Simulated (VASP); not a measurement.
# Gap, carriers and strain in CaS, part 2 of 8

Wanted: where the band edges of CaS lie, how heavy the carriers are and how strain moves the gap. The start is a cell from a database of measured crystal structures.

VASP 6.6.1, plane waves and PAW; the level of theory is named at each step.

So far, least gap on mesh and path (eV): step 3 (bands on a dense mesh) 2.35.

The database entry behind the starting cell differs from later determinations by our own check (0.1 to 0.3 % short, probably kX units), so it need not match the best structure at ambient conditions.

## Step 4: Effective masses

Level of this step: PBE; plane waves and PAW (Ca_sv, S) (VASP).

Masses follow from the curvature at each edge; two step lengths test the parabola and the numerical noise.

The input, INCAR:

```
SYSTEM = CaS
PREC = Accurate
ENCUT = 400
EDIFF = 1E-08
NELM = 100
ISMEAR = 0
SIGMA = 0.02
LREAL = .FALSE.
ALGO = Normal
GGA = PE
NBANDS = 14
LORBIT = 11
LWAVE = .FALSE.
LCHARG = .FALSE.
KPAR = 4
```

The input, POSCAR:

```
CaS
1.0
    0.0000000000      2.8430000000      2.8430000000
    2.8430000000      0.0000000000      2.8430000000
    2.8430000000      2.8430000000      0.0000000000
Ca S
1 1
Direct
    0.0000000000      0.0000000000      0.0000000000
    0.5000000000      0.5000000000      0.5000000000
```

The input, KPOINTS:

```
Automatic mesh
0
Gamma
8 8 8
0 0 0
```

The input, KPOINTS_OPT:

```
points round the band edges
26
Reciprocal
  0.0000000000   0.0000000000   0.0000000000 1
  0.5000000000   0.5000000000   0.0000000000 1
 -0.0000000000  -0.0036198200  -0.0036198200 1
  0.0000000000   0.0036198200   0.0036198200 1
 -0.0036198200   0.0000000000  -0.0036198200 1
  0.0036198200   0.0000000000   0.0036198200 1
 -0.0036198200  -0.0036198200   0.0000000000 1
  0.0036198200   0.0036198200   0.0000000000 1
 -0.0000000000  -0.0135743251  -0.0135743251 1
  0.0000000000   0.0135743251   0.0135743251 1
 -0.0135743251   0.0000000000  -0.0135743251 1
  0.0135743251   0.0000000000   0.0135743251 1
 -0.0135743251  -0.0135743251   0.0000000000 1
  0.0135743251   0.0135743251   0.0000000000 1
  0.5000000000   0.4963801800  -0.0036198200 1
  0.5000000000   0.5036198200   0.0036198200 1
  0.4963801800   0.5000000000  -0.0036198200 1
  0.5036198200   0.5000000000   0.0036198200 1
  0.4963801800   0.4963801800   0.0000000000 1
  0.5036198200   0.5036198200   0.0000000000 1
  0.5000000000   0.4864256749  -0.0135743251 1
  0.5000000000   0.5135743251   0.0135743251 1
  0.4864256749   0.5000000000  -0.0135743251 1
  0.5135743251   0.5000000000   0.0135743251 1
  0.4864256749   0.4864256749   0.0000000000 1
  0.5135743251   0.5135743251   0.0000000000 1
```

PAW data sets: Ca_sv and S (PBE family, release 64).

Command:

```
mpirun -np 4 vasp_std
```

Log:

```text
[... set-up lines as in an earlier step ...]
 entering main loop
       N       E                     dE             d eps       ncg     rms          rms(c)
[... 11 cycles as in an earlier step ...]
DAV:  12    -0.103622595616E+02    0.65638E-06   -0.43933E-06  1142   0.144E-02    0.781E-03
DAV:  13    -0.103622592968E+02    0.26473E-06   -0.85751E-07   956   0.648E-03    0.208E-03
DAV:  14    -0.103622592518E+02    0.44994E-07   -0.20170E-08   980   0.112E-03    0.148E-03
DAV:  15    -0.103622592896E+02   -0.37750E-07   -0.94272E-09   554   0.670E-04    0.391E-04
DAV:  16    -0.103622592990E+02   -0.93880E-08   -0.93123E-10   454   0.244E-04
   1 F= -.10362259E+02 E0= -.10362259E+02  d E =-.743218E-63
 Start KPOINTS_OPT (optional k-point list driver)
k-point batch [1-26\26]
       N       E                     dE             ncg
DAV:   1    -0.184365080797E+04   -0.87726E+04      728
DAV:   2    -0.456919938405E+04   -0.27255E+04      968
DAV:   3    -0.466571122220E+04   -0.96512E+02      878
DAV:   4    -0.466942610471E+04   -0.37149E+01     1066
DAV:   5    -0.466946181127E+04   -0.35707E-01      832
DAV:   6    -0.466946227109E+04   -0.45982E-03     1054
DAV:   7    -0.466946227386E+04   -0.27620E-05      856
DAV:   8    -0.466946227392E+04   -0.60469E-07      914
DAV:   9    -0.466946227392E+04   -0.25138E-08      598
```

It took 4.2 s on 4 MPI ranks of AMD EPYC 9R45, shared host; peak memory 0.54 GiB; 13 s of CPU time.

Parts of OUTCAR (step 4):

```text
The static configuration has the point symmetry O_h .

 Found     29 irreducible k-points:

   NELECT =      16.0000    total number of electrons

 E-fermi :   2.9956

 k-point     1 :       0.0000    0.0000    0.0000
  band No.  band energies     occupation
    ...
      4     -17.3993      2.00000
      5      -8.5795      2.00000
      6       2.7626      2.00000
      7       2.7626      2.00000
      8       2.7626      2.00000
      9       6.9258      0.00000
     10       6.9258      0.00000
     11       6.9258      0.00000
     12       6.9386      0.00000
     13       7.5254      0.00000
    ...

 k-point     2 :       0.1250    0.0000    0.0000
  band No.  band energies     occupation
    ...
      4     -17.4013      2.00000
      5      -8.4705      2.00000
      6       2.0998      2.00000
      7       2.5352      2.00000
      8       2.5352      2.00000
      9       6.9239      0.00000
     10       7.1559      0.00000
     11       7.1559      0.00000
     12       7.7086      0.00000
     13       7.9366      0.00000
    ...

  Total        0.2776339      0.2776339      0.2776339      0.0000000      0.0000000      0.0000000
  in kB        9.6788215      9.6788215      9.6788215      0.0000000      0.0000000      0.0000000
  external PRESSURE =       9.6788215 kB  Pullay stress =       0.0000000 kB

 POSITION                                       TOTAL-FORCE (eV/Angst)
 -----------------------------------------------------------------------------------
      0.00000      0.00000      0.00000        -0.000000      0.000000      0.000000
      2.84300      2.84300      2.84300         0.000000     -0.000000     -0.000000
 -----------------------------------------------------------------------------------
    total drift:                                0.000000      0.000000      0.000000

  FREE ENERGIE OF THE ION-ELECTRON SYSTEM (eV)
  ---------------------------------------------------
  free  energy   TOTEN  =       -10.3622592990 eV

  energy  without entropy=      -10.3622592990  energy(sigma->0) =      -10.36225930

[... 9 parts as in an earlier step ...]

[... 5 further parts left out ...]
```

Numbers from this step:

| Property | Result |
| --- | --- |
| SCF cycles | 16 |
| bands | 14 |
| irreducible k-points | 29 |
| Fermi energy | 2.996 eV |
| pressure | 0.9679 GPa |

Central differences; holes have negative curvature. Effective masses along the Cartesian axes:

| edge | band from the gap | direction | step (Å⁻¹) | mass (electron masses) |
| --- | --- | --- | --- | --- |
| VBM | -1 | x | 0.008 | -1.2 |
| VBM | -2 | x | 0.008 | -1.201 |
| VBM | -3 | x | 0.008 | -0.2261 |
| VBM | -1 | y | 0.008 | -1.2 |
| VBM | -2 | y | 0.008 | -1.201 |
| VBM | -3 | y | 0.008 | -0.2261 |
| VBM | -1 | z | 0.008 | -1.2 |
| VBM | -2 | z | 0.008 | -1.201 |
| VBM | -3 | z | 0.008 | -0.2261 |
| VBM | -1 | x | 0.03 | -1.203 |
| VBM | -2 | x | 0.03 | -1.203 |
| VBM | -3 | x | 0.03 | -0.2273 |
| VBM | -1 | y | 0.03 | -1.203 |
| VBM | -2 | y | 0.03 | -1.203 |
| VBM | -3 | y | 0.03 | -0.2273 |
| VBM | -1 | z | 0.03 | -1.203 |
| VBM | -2 | z | 0.03 | -1.203 |
| VBM | -3 | z | 0.03 | -0.2273 |
| CBM | 1 | x | 0.008 | 0.31 |
| CBM | 1 | y | 0.008 | 0.31 |
| CBM | 1 | z | 0.008 | 1.443 |
| CBM | 1 | x | 0.03 | 0.3097 |
| CBM | 1 | y | 0.03 | 0.3097 |
| CBM | 1 | z | 0.03 | 1.421 |

The run ends at a pressure of 0.97 GPa.

## Step 5: Bands with spin-orbit coupling

This step: PBE, spin-orbit coupling; plane waves and PAW (Ca_sv, S) (VASP 6.6.1).

Spin-orbit coupling can split and shift the band edges, more so for heavy elements, so the bands are solved again with spinors.

The input, INCAR:

```
SYSTEM = CaS
PREC = Accurate
ENCUT = 400
EDIFF = 1E-06
NELM = 100
ISMEAR = 0
SIGMA = 0.02
LREAL = .FALSE.
ALGO = Normal
GGA = PE
LNONCOLLINEAR = .TRUE.
MAGMOM = 0 0 0 0 0 0
NBANDS = 28
GGA_COMPAT = .FALSE.
LASPH = .TRUE.
LSORBIT = .TRUE.
LORBIT = 11
LWAVE = .FALSE.
LCHARG = .FALSE.
KPAR = 4
ISIF = 2
```

POSCAR is that of step 4.

KPOINTS is that of step 4.

The input, KPOINTS_OPT:

```
Line mode
16
Line-mode
Reciprocal
  0.00000000   0.00000000   0.00000000 GAMMA
  0.50000000   0.00000000   0.50000000 X

  0.50000000   0.00000000   0.50000000 X
  0.50000000   0.25000000   0.75000000 W

  0.50000000   0.25000000   0.75000000 W
  0.37500000   0.37500000   0.75000000 K

  0.37500000   0.37500000   0.75000000 K
  0.00000000   0.00000000   0.00000000 GAMMA

  0.00000000   0.00000000   0.00000000 GAMMA
  0.50000000   0.50000000   0.50000000 L

  0.50000000   0.50000000   0.50000000 L
  0.62500000   0.25000000   0.62500000 U

  0.62500000   0.25000000   0.62500000 U
  0.50000000   0.25000000   0.75000000 W

  0.50000000   0.25000000   0.75000000 W
  0.50000000   0.50000000   0.50000000 L

  0.50000000   0.50000000   0.50000000 L
  0.37500000   0.37500000   0.75000000 K

  0.62500000   0.25000000   0.62500000 U
  0.50000000   0.00000000   0.50000000 X
```

Command:

```
mpirun -np 4 vasp_ncl
```

Log:

```text
[... set-up lines as in an earlier step ...]
 entering main loop
       N       E                     dE             d eps       ncg     rms          rms(c)
DAV:   1     0.118693570624E+03    0.11869E+03   -0.64962E+03  1624   0.889E+02
DAV:   2    -0.254323540220E+01   -0.12124E+03   -0.11525E+03  1824   0.272E+02
DAV:   3    -0.102699461852E+02   -0.77267E+01   -0.76544E+01  2600   0.611E+01
DAV:   4    -0.106154878679E+02   -0.34554E+00   -0.34353E+00  2412   0.104E+01
DAV:   5    -0.106217865257E+02   -0.62987E-02   -0.62982E-02  2288   0.124E+00    0.505E+00
DAV:   6    -0.103667207192E+02    0.25507E+00   -0.47208E-01  1928   0.346E+00    0.338E+00
DAV:   7    -0.103595285139E+02    0.71922E-02   -0.12334E-01  2152   0.219E+00    0.181E+00
DAV:   8    -0.103660448454E+02   -0.65163E-02   -0.20864E-02  1808   0.118E+00    0.320E-01
DAV:   9    -0.103658468439E+02    0.19800E-03   -0.99507E-04  2112   0.283E-01    0.152E-01
DAV:  10    -0.103659529129E+02   -0.10607E-03   -0.29954E-04  2484   0.108E-01    0.601E-02
DAV:  11    -0.103661158351E+02   -0.16292E-03   -0.13656E-04  1860   0.765E-02    0.156E-02
DAV:  12    -0.103661291189E+02   -0.13284E-04   -0.24917E-05  1868   0.440E-02    0.209E-02
DAV:  13    -0.103661296783E+02   -0.55945E-06   -0.12053E-06  1772   0.834E-03
   1 F= -.10366130E+02 E0= -.10366130E+02  d E =-.297272E-48  mag=     0.0000    -0.0000     0.0000
 Start KPOINTS_OPT (optional k-point list driver)
k-point batch [1-29\160]
       N       E                     dE             ncg
DAV:   1    -0.167341406528E+04   -0.11721E+05     1632
DAV:   2    -0.512079019869E+04   -0.34474E+04     1916
DAV:   3    -0.532295912545E+04   -0.20217E+03     2464
DAV:   4    -0.533104445032E+04   -0.80853E+01     2296
DAV:   5    -0.533121521431E+04   -0.17076E+00     2216
DAV:   6    -0.533121648048E+04   -0.12662E-02     2196
DAV:   7    -0.533121650388E+04   -0.23404E-04     2248
DAV:   8    -0.533121650439E+04   -0.50275E-06     1580
[...]
k-point batch [146-160\160]
       N       E                     dE             ncg
DAV:   1     0.550338321041E+04   -0.83107E+04      848
DAV:   2     0.380959694384E+04   -0.16938E+04      956
DAV:   3     0.370952610189E+04   -0.10007E+03     1288
DAV:   4     0.370625286051E+04   -0.32732E+01     1180
DAV:   5     0.370618396443E+04   -0.68896E-01     1148
DAV:   6     0.370618344183E+04   -0.52260E-03     1112
DAV:   7     0.370618343147E+04   -0.10361E-04     1164
DAV:   8     0.370618343116E+04   -0.30905E-06      828
```

It took 39 s on 4 MPI ranks; peak memory 1 GiB; 2.2 min of CPU time.

OUTCAR, selected parts (step 5):

```text
   k-points           NKPTS =     29   k-points in BZ     NKDIM =     29   number of bands    NBANDS=     28

   NELECT =      16.0000    total number of electrons

 E-fermi :   2.9950

 k-point     1 :       0.0000    0.0000    0.0000
  band No.  band energies     occupation
    ...
     12       2.6997      1.00000
     13       2.7933      1.00000
     14       2.7933      1.00000
     15       2.7933      1.00000
     16       2.7933      1.00000
     17       6.9241      0.00000
     18       6.9241      0.00000
     19       6.9241      0.00000
     20       6.9241      0.00000
     21       6.9312      0.00000
    ...

  Total        0.2779381      0.2779381      0.2779381      0.0000000      0.0000000      0.0000000
  in kB        9.6894257      9.6894257      9.6894257      0.0000000      0.0000000      0.0000000
  external PRESSURE =       9.6894257 kB  Pullay stress =       0.0000000 kB

 POSITION                                       TOTAL-FORCE (eV/Angst)
 -----------------------------------------------------------------------------------
      0.00000      0.00000      0.00000        -0.000000      0.000000     -0.000000
      2.84300      2.84300      2.84300         0.000000     -0.000000      0.000000
 -----------------------------------------------------------------------------------
    total drift:                                0.000000      0.000000      0.000000

  FREE ENERGIE OF THE ION-ELECTRON SYSTEM (eV)
  ---------------------------------------------------
  free  energy   TOTEN  =       -10.3661296783 eV

  energy  without entropy=      -10.3661296783  energy(sigma->0) =      -10.36612968

 Spin-Orbit-Coupling matrix elements
 Ion:    1  E_soc:     -0.0058044
 Ion:    2  E_soc:     -0.0016944

 magnetization (x)
# of ion       s       p       d       tot
------------------------------------------
    1        0.000  -0.000  -0.000  -0.000
    2       -0.000   0.000   0.000  -0.000
--------------------------------------------------
tot         -0.000  -0.000  -0.000  -0.000

 magnetization (y)
# of ion       s       p       d       tot
------------------------------------------
    1        0.000   0.000   0.000   0.000
    2       -0.000   0.000   0.000  -0.000
--------------------------------------------------
tot         -0.000   0.000   0.000  -0.000

 magnetization (z)
# of ion       s       p       d       tot
------------------------------------------
    1        0.000  -0.000   0.000   0.000
    2        0.000   0.000   0.000   0.000
--------------------------------------------------
tot          0.000  -0.000   0.000   0.000

[... 8 parts as in an earlier step ...]

[... 8 further parts left out ...]
```

LASPH is switched on together with spin-orbit coupling, so the change from the scalar run holds both.

Numbers from this step:

| Quantity | Value |
| --- | --- |
| SCF cycles | 13 |
| bands | 28 |
| free energy (TOTEN) | -10.37 eV |
| Fermi energy | 2.995 eV |
| pressure | 0.9689 GPa |
| least gap on mesh and path | 2.315 eV |
| least direct gap on mesh and path | 3.124 eV |
| least direct gap at k | 0.5, 0, 0.5 |

The spin moment in the PAW sphere vanishes on all atoms.

On-site spin-orbit energy by atom:

```csv
atom,on-site spin-orbit energy (eV)
Ca1,-0.0058
S2,-0.0017
```

Electronic bands along the path, in eV, zero at the valence-band top; v1 is the highest filled band, c1 the lowest empty one:

| point | v4 | v3 | v2 | v1 | c1 | c2 | c3 | c4 |
| --- | --- | --- | --- | --- | --- | --- | --- | --- |
| Γ | 0.00 | 0.00 | 0.00 | 0.00 | 4.13 | 4.13 | 4.13 | 4.13 |
| 0.53 of the way | -0.63 | -0.63 | -0.57 | -0.57 | 2.98 | 2.98 | 5.17 | 5.17 |
| X | -0.87 | -0.87 | -0.81 | -0.81 | 2.31 | 2.31 | 5.58 | 5.58 |
| 0.53 of the way | -1.30 | -1.30 | -1.25 | -1.25 | 3.22 | 3.22 | 5.82 | 5.82 |
| W | -1.81 | -1.81 | -1.59 | -1.59 | 4.79 | 4.79 | 4.81 | 4.81 |
| 0.53 of the way | -1.86 | -1.86 | -1.25 | -1.25 | 3.95 | 3.95 | 5.72 | 5.72 |
| K | -1.91 | -1.91 | -1.06 | -1.06 | 3.65 | 3.65 | 6.29 | 6.29 |
| 0.53 of the way | -0.88 | -0.88 | -0.82 | -0.82 | 4.52 | 4.52 | 4.83 | 4.83 |
| Γ | 0.00 | 0.00 | 0.00 | 0.00 | 4.13 | 4.13 | 4.13 | 4.13 |
| 0.53 of the way | -0.79 | -0.79 | -0.74 | -0.74 | 4.30 | 4.30 | 5.04 | 5.04 |
| L | -1.22 | -1.22 | -1.18 | -1.18 | 5.20 | 5.20 | 6.05 | 6.05 |
| 0.53 of the way | -1.53 | -1.53 | -1.16 | -1.16 | 4.74 | 4.74 | 5.76 | 5.76 |
| U | -1.91 | -1.91 | -1.06 | -1.06 | 3.65 | 3.65 | 6.29 | 6.29 |
| 0.53 of the way | -1.85 | -1.85 | -1.30 | -1.30 | 4.04 | 4.04 | 5.61 | 5.61 |
| W | -1.81 | -1.81 | -1.59 | -1.59 | 4.79 | 4.79 | 4.81 | 4.81 |
| 0.47 of the way | -1.57 | -1.57 | -1.21 | -1.21 | 4.94 | 4.94 | 5.22 | 5.22 |
| L | -1.22 | -1.22 | -1.18 | -1.18 | 5.20 | 5.20 | 6.05 | 6.05 |
| 0.47 of the way | -1.46 | -1.46 | -1.17 | -1.17 | 4.87 | 4.87 | 5.75 | 5.75 |
| K | -1.91 | -1.91 | -1.06 | -1.06 | 3.65 | 3.65 | 6.29 | 6.29 |
| jump to U | -1.91 | -1.91 | -1.06 | -1.06 | 3.65 | 3.65 | 6.29 | 6.29 |
| 0.47 of the way | -1.27 | -1.27 | -0.92 | -0.92 | 2.78 | 2.78 | 5.89 | 5.89 |
| X | -0.87 | -0.87 | -0.81 | -0.81 | 2.31 | 2.31 | 5.58 | 5.58 |

Of the projections kept (Ca, S), the largest for each band there; the rest of the weight can lie on other orbitals:

```csv
point,v4,v3,v2,v1,c1,c2,c3,c4
Γ,S 0.98,S 0.98,S 0.98,S 0.98,Ca 1.00,Ca 1.00,Ca 1.00,Ca 1.00
X,S 0.94,S 0.94,S 0.94,S 0.94,Ca 1.00,Ca 1.00,Ca 1.00,Ca 1.00
W,S 0.87,S 0.87,S 0.86,S 0.86,Ca 0.84,Ca 0.84,Ca 0.84,Ca 0.84
K,S 0.86,S 0.86,S 0.88,S 0.88,Ca 0.87,Ca 0.87,Ca 0.90,Ca 0.90
Γ,S 0.98,S 0.98,S 0.98,S 0.98,Ca 1.00,Ca 1.00,Ca 1.00,Ca 1.00
L,S 0.82,S 0.82,S 0.82,S 0.82,S 0.51,S 0.51,Ca 0.87,Ca 0.87
```

(Continued in part 3 of 8.)

[Lines on the potential files, build, host, timing and source positions are cut from VASP's logs without a mark.]

[Logs are printed without paths, hosts, clocks, repeated set-up lines and the standing remarks that a program may print on its own settings, such as how far it seeks lower states.]

[Hosts, paths, dates, database ids (printed as entryN), source tags and the programs' standing remarks are cut or masked in the printed files.]

[In band tables of VASP the shares of atoms and orbitals are scaled to a sum of 1 inside the atoms' spheres.]
